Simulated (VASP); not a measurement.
# Cu2Sn2Pd (P-3m1) in VASP: a series of runs, part 2 of 2

VASP 6.6.1.

**3. Single point, r2SCAN+D3(BJ)**

POSCAR

```
Cu2Sn2Pd
1.0
    4.4158690000      0.0000000000      0.0000000000
   -2.2079345000      3.8242547338      0.0000000000
    0.0000000000      0.0000000000      5.5218450000
Cu Sn Pd
2 2 1
Direct
    0.3333333333      0.6666666667      0.7023370000
    0.6666666667      0.3333333333      0.2976630000
    0.3333333333      0.6666666667      0.2042310000
    0.6666666667      0.3333333333      0.7957690000
    0.0000000000      0.0000000000      0.5000000000
```

INCAR.step1

```
SYSTEM = Cu2Sn2Pd
PREC     = Accurate       ! precision mode
ENCUT    = 520            ! plane-wave cutoff, eV
ISMEAR   = 1              ! smearing method
SIGMA    = 0.05           ! smearing width, eV
LREAL    = .False.        ! projectors in reciprocal space
LASPH    = .True.         ! aspherical terms in the spheres
NELM     = 100            ! most SCF steps
NBANDS   = 38             ! bands
GGA      = PE             ! functional
ALGO     = Normal         ! electronic algorithm
EDIFF    = 1E-4           ! SCF threshold, eV
LWAVE    = .True.         ! write WAVECAR
LCHARG   = .False.        ! write CHGCAR
```

INCAR.step2

```
SYSTEM = Cu2Sn2Pd
PREC     = Accurate       ! precision mode
ENCUT    = 520            ! plane-wave cutoff, eV
EDIFF    = 1E-6           ! SCF threshold, eV
ISMEAR   = 1              ! smearing method
SIGMA    = 0.05           ! smearing width, eV
LREAL    = .False.        ! projectors in reciprocal space
LASPH    = .True.         ! aspherical terms in the spheres
NELM     = 100            ! most SCF steps
ALGO     = Normal         ! electronic algorithm
ISIF     = 2              ! what is computed and relaxed
LWAVE    = .False.        ! write WAVECAR
LCHARG   = .False.        ! write CHGCAR
METAGGA  = R2SCAN         ! meta-GGA
LMIXTAU  = .True.       
IVDW     = 12             ! dispersion correction
VDW_S6   = 1.0          
VDW_S8   = 0.78981345   
VDW_A1   = 0.49484001   
VDW_A2   = 5.73083694   
NBANDS   = 38             ! bands
ISTART   = 1
```

KPOINTS

```
regular mesh
0
Gamma
  5 5 4
  0 0 0
```

Potentials or basis: VASP PAW PBE potentials, release 64 (Cu, Sn_d, Pd).

Launch:

```bash
> cat potpaw_PBE.64/Cu/POTCAR potpaw_PBE.64/Sn_d/POTCAR potpaw_PBE.64/Pd/POTCAR > POTCAR
> cp INCAR.step1 INCAR
> mpirun -np 1 vasp_std > vasp.out
> cp INCAR.step2 INCAR
> mpirun -np 1 vasp_std > vasp.out
```

OUTCAR:

```text
SYSTEM = Cu2Sn2Pd
   PREC = Accurate
   ENCUT = 520
   EDIFF = 1E-6
   ISMEAR = 1
   LREAL = .False.
   LASPH = .True.
   NELM = 100
   ISIF = 2
   METAGGA = R2SCAN
   IVDW = 12
   ISTART = 1
 IVDW          = 12

 ion  position               nearest neighbor table
   1  0.333  0.667  0.702-   4 2.60   4 2.60   4 2.60   3 2.75   3 2.77   5 2.78   5 2.78   5 2.78

   2  0.667  0.333  0.298-   3 2.60   3 2.60   3 2.60   4 2.75   4 2.77   5 2.78   5 2.78   5 2.78

   3  0.333  0.667  0.204-   2 2.60   2 2.60   2 2.60   1 2.75   1 2.77   5 3.03   5 3.03   5 3.03
                             4 3.40   4 3.40   4 3.40
   4  0.667  0.333  0.796-   1 2.60   1 2.60   1 2.60   2 2.75   2 2.77   5 3.03   5 3.03   5 3.03
                             3 3.40   3 3.40   3 3.40
   5  0.000  0.000  0.500-   1 2.78   2 2.78   2 2.78   1 2.78   2 2.78   1 2.78   3 3.03   4 3.03
                             4 3.03   3 3.03   3 3.03   4 3.03

  LATTYP: Found a hexagonal cell.
 ALAT       =     4.4158690000
 C/A-ratio  =     1.2504548935

  Lattice vectors:

 A1 = (   4.4158690000,   0.0000000000,   0.0000000000)
 A2 = (  -2.2079345000,   3.8242547338,   0.0000000000)
 A3 = (   0.0000000000,   0.0000000000,   5.5218450000)

Analysis of symmetry for initial positions (statically):
=====================================================================
 Subroutine PRICEL returns:
 Original cell was already a primitive cell.

[... 177 lines left out ...]
      1     -14.1323      2.00000
      2     -14.1084      2.00000
      3     -14.1084      2.00000
      4     -14.0771      2.00000
      5     -14.0744      2.00000
      6     -14.0744      2.00000
[... 686 lines left out ...]
     37      14.5799      0.00000
     38      16.7563      0.00000

------------------------ aborting loop because EDIFF is reached ----------------------------------------

 Edisp (eV)   -1.11443

 E8    (eV) :    -0.4022

  FORCE on cell =-STRESS in cart. coord.  units (eV):
  Direction    XX          YY          ZZ          XY          YZ          ZX
  --------------------------------------------------------------------------------------
  -------------------------------------------------------------------------------------
  Total      -3.59789    -3.59789    -2.40087     0.00000     0.00000     0.00000
  in kB     -61.81754   -61.81754   -41.25070     0.00000     0.00000     0.00000
  external pressure =      -54.96 kB  Pullay stress =        0.00 kB

 VOLUME and BASIS-vectors are now :
 -----------------------------------------------------------------------------
  energy-cutoff  :      520.00
  volume of cell :       93.25
      direct lattice vectors                 reciprocal lattice vectors
     4.415869000  0.000000000  0.000000000     0.226455993  0.130744429  0.000000000
    -2.207934500  3.824254734  0.000000000     0.000000000  0.261488857  0.000000000
     0.000000000  0.000000000  5.521845000     0.000000000  0.000000000  0.181098890

 POSITION                                       TOTAL-FORCE (eV/Angst)
 -----------------------------------------------------------------------------------
     -0.00000      2.54950      3.87820         0.000000      0.000000     -0.089397
      2.20793      1.27475      1.64365        -0.000000      0.000000      0.089397
     -0.00000      2.54950      1.12773        -0.000000      0.000000      0.008898
      2.20793      1.27475      4.39411        -0.000000     -0.000000     -0.008898
      0.00000      0.00000      2.76092        -0.000000      0.000000      0.000000
 -----------------------------------------------------------------------------------
    total drift:                                0.000000     -0.000000      0.000000

  FREE ENERGIE OF THE ION-ELECTRON SYSTEM (eV)
  ---------------------------------------------------
  free  energy   TOTEN  =       -95.4308719043 eV

  energy  without entropy=      -95.4290180569  energy(sigma->0) =      -95.43025396
```

OSZICAR.step1:

```text
N       E                     dE             d eps       ncg     rms          rms(c)
DAV:   1     0.609013905593E+03    0.60901E+03   -0.27988E+04  1298   0.254E+03
DAV:   2     0.700997947970E+02   -0.53891E+03   -0.51804E+03  1292   0.600E+02
DAV:   3    -0.190648953106E+02   -0.89165E+02   -0.85438E+02  1412   0.220E+02
DAV:   4    -0.232223304423E+02   -0.41574E+01   -0.41281E+01  1554   0.542E+01
DAV:   5    -0.234027730506E+02   -0.18044E+00   -0.18039E+00  1928   0.114E+01    0.157E+01
DAV:   6    -0.254162513675E+02   -0.20135E+01   -0.59158E+01  1676   0.158E+02    0.133E+01
DAV:   7    -0.209543408463E+02    0.44619E+01   -0.15825E+01  1668   0.709E+01    0.356E+00
DAV:   8    -0.207882107534E+02    0.16613E+00   -0.14460E+00  1884   0.124E+01    0.181E+00
DAV:   9    -0.208158386497E+02   -0.27628E-01   -0.47764E-01  1850   0.147E+01    0.187E+00
DAV:  10    -0.207624116766E+02    0.53427E-01   -0.25144E-01  1662   0.116E+01    0.276E-01
DAV:  11    -0.207636187553E+02   -0.12071E-02   -0.14096E-02  1880   0.122E+00    0.184E-01
DAV:  12    -0.207635506368E+02    0.68118E-04   -0.68000E-04  1584   0.389E-01
   1 F= -.20763551E+02 E0= -.20762711E+02  d E =-.251797E-02
```

Wall time 5.3 min (1 thread of Intel Xeon 8259CL, shared host); peak memory 0.28 GiB.

What came out:

- Free energy: -95.4309 eV
- Pressure: -5.5 GPa
- Largest force: 0.089 eV/Å
- Band gap on the k mesh: zero (bands 30 and 31 overlap by 2.37 eV)
- Dispersion energy per atom: -0.223 eV

Forces in eV/Å, atoms in the order of the input:
```
Cu   0.000  0.000 -0.089
Cu   0.000  0.000  0.089
Sn   0.000  0.000  0.009
Sn   0.000  0.000 -0.009
Pd   0.000  0.000  0.000
```

Caveat: three body term missing; the cell stands under tension; the PAW data sets were made with another functional, which shifts forces and pressure a little; spin-orbit coupling is left out, which moves the levels of the heavy elements.
